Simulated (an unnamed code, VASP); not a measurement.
**One calculation of Mg3Fe, two programs**

The input INCAR:

```
PREC = Accurate
ENCUT = 600
EDIFF = 1E-6
ISMEAR = -1
SIGMA = 0.05
LREAL = F
LASPH = T
NELM = 150
ALGO = Normal
ISIF = 3
LWAVE = F
LCHARG = F
ISPIN = 2
MAGMOM = 3 0 0 0
LORBIT = 11
LMAXMIX = 4
LDAU = T
LDAUTYPE = 2
LDAUL = 2 -1
LDAUU = 8 0
LDAUJ = 0 0
LDAUPRINT = 1
GGA = PE
IBRION = 2
NSW = 40
EDIFFG = -0.01
```

File KPOINTS:

```
Automatic mesh
0
Gamma
  7 5 4
```

The input POSCAR:

```
Mg3Fe
1.0
    2.9333910000      0.0000000000      0.0000000000
    0.0000000000      4.6695680000      0.0000000000
    0.0000000000      0.0000000000      5.1488220000
Fe Mg
1 3
Direct
    0.0000000000      0.0000000000      0.1588130000
    0.0000000000      0.5000000000      0.8578410000
    0.5000000000      0.5000000000      0.3201740000
    0.5000000000      0.0000000000      0.6631730000
```

Contents of input.yaml:

```yaml
crystal:
  lattice:
    - [2.933391, 0.0, 0.0]
    - [0.0, 4.669568, 0.0]
    - [0.0, 0.0, 5.148822]
  atoms:
    - { symbol: Fe, position: [0.0, 0.0, 0.158813], spin: 3.0 }
    - { symbol: Mg, position: [0.0, 0.5, 0.857841] }
    - { symbol: Mg, position: [0.5, 0.5, 0.320174] }
    - { symbol: Mg, position: [0.5, 0.0, 0.663173] }
hamiltonian:
  xc: pbe
  pseudopotentials: { kind: paw }
  hubbard: { sites: [{ species: Fe, l: d, u_eff: 8.0 }] }
magnetization:
  spin_polarized: true
kpoints:
  mp_grid: { grid: [7, 5, 4] }
scf:
  occupations: { method: fermi_dirac, width: 0.05 }
output:
  forces: true
  stress: true
  eigenvalues: true
relax:
  f_tol: 0.01
  max_steps: 40
  cell: { stress_tol: 0.05 }
```

The cell comes from a database or a generator and needn't be the stable form of this composition.

Alike in both runs: task relaxation of cell and atoms; functional PBE; k mesh 7 × 5 × 4; occupations fermi-dirac, width 0.05 eV; collinear spin, ferromagnetic start; Hubbard terms Fe d U = 8 eV.

|  | VASP | unnamed code |
| --- | --- | --- |
| version | VASP 6.6.1 | unnamed code |
| potentials or method | VASP PAW PBE potentials, release 64 (Fe, Mg) | unnamed-code PAW |
| plane-wave cutoff (eV) | 600 | 420 |
| valence electrons in the cell | 14 | 46 |

The unnamed code gave:

| Quantity | Value |
| --- | --- |
| gap on the k mesh at the Fermi level, each at its own relaxed structure (eV) | none |
| net moment per atom (μB) | 0.77 |
| size of the moment on the site where the two differ most (μB) | 2.94 |
| relaxed volume (Å³/atom) | 20.67 |
| relaxed cell length with the largest relative difference (Å) | 3.113 |
| energy change over the relaxation (meV/atom) | -90 |

Task: Which values does VASP return?

Result: gap on the k mesh at the Fermi level, each at its own relaxed structure (eV): none; net moment per atom (μB): 0.76; size of the moment on the site where the two differ most (μB): 3.02; relaxed volume (Å³/atom): 20.54; relaxed cell length with the largest relative difference (Å): 3.095; energy change over the relaxation (meV/atom): -137.

Site moments also hang on the region over which each program counts them. The programs project onto different local orbitals, so the same U acts differently. A gap of «none» marks a metal or a gap that the smearing closes. The two sets of potentials don't hold the same shells in valence.

Caveats: the volume moved by over 15 %; the U is typed as a test and isn't derived for this compound; the magnetic or orbital state may not be the lowest (unnamed code); the plane-wave basis is chosen anew once the cell has moved, so the energies of steps on either side of that aren't comparable (unnamed code). The state reached can hang on the start; a lower one may exist.

How long it took:

- unnamed code: 107 s of wall time on 2 threads of an Arm Neoverse V1, started by `dft run input.yaml --threads 2 --pin off --max-ram 5632MiB --backend cpu --events-out ev --progress --plain --runs-dir out`.

Each run was timed once on a shared host, so it is rough. The unnamed code's time covers its whole relaxation, of 10 steps. The unnamed code was a development build.
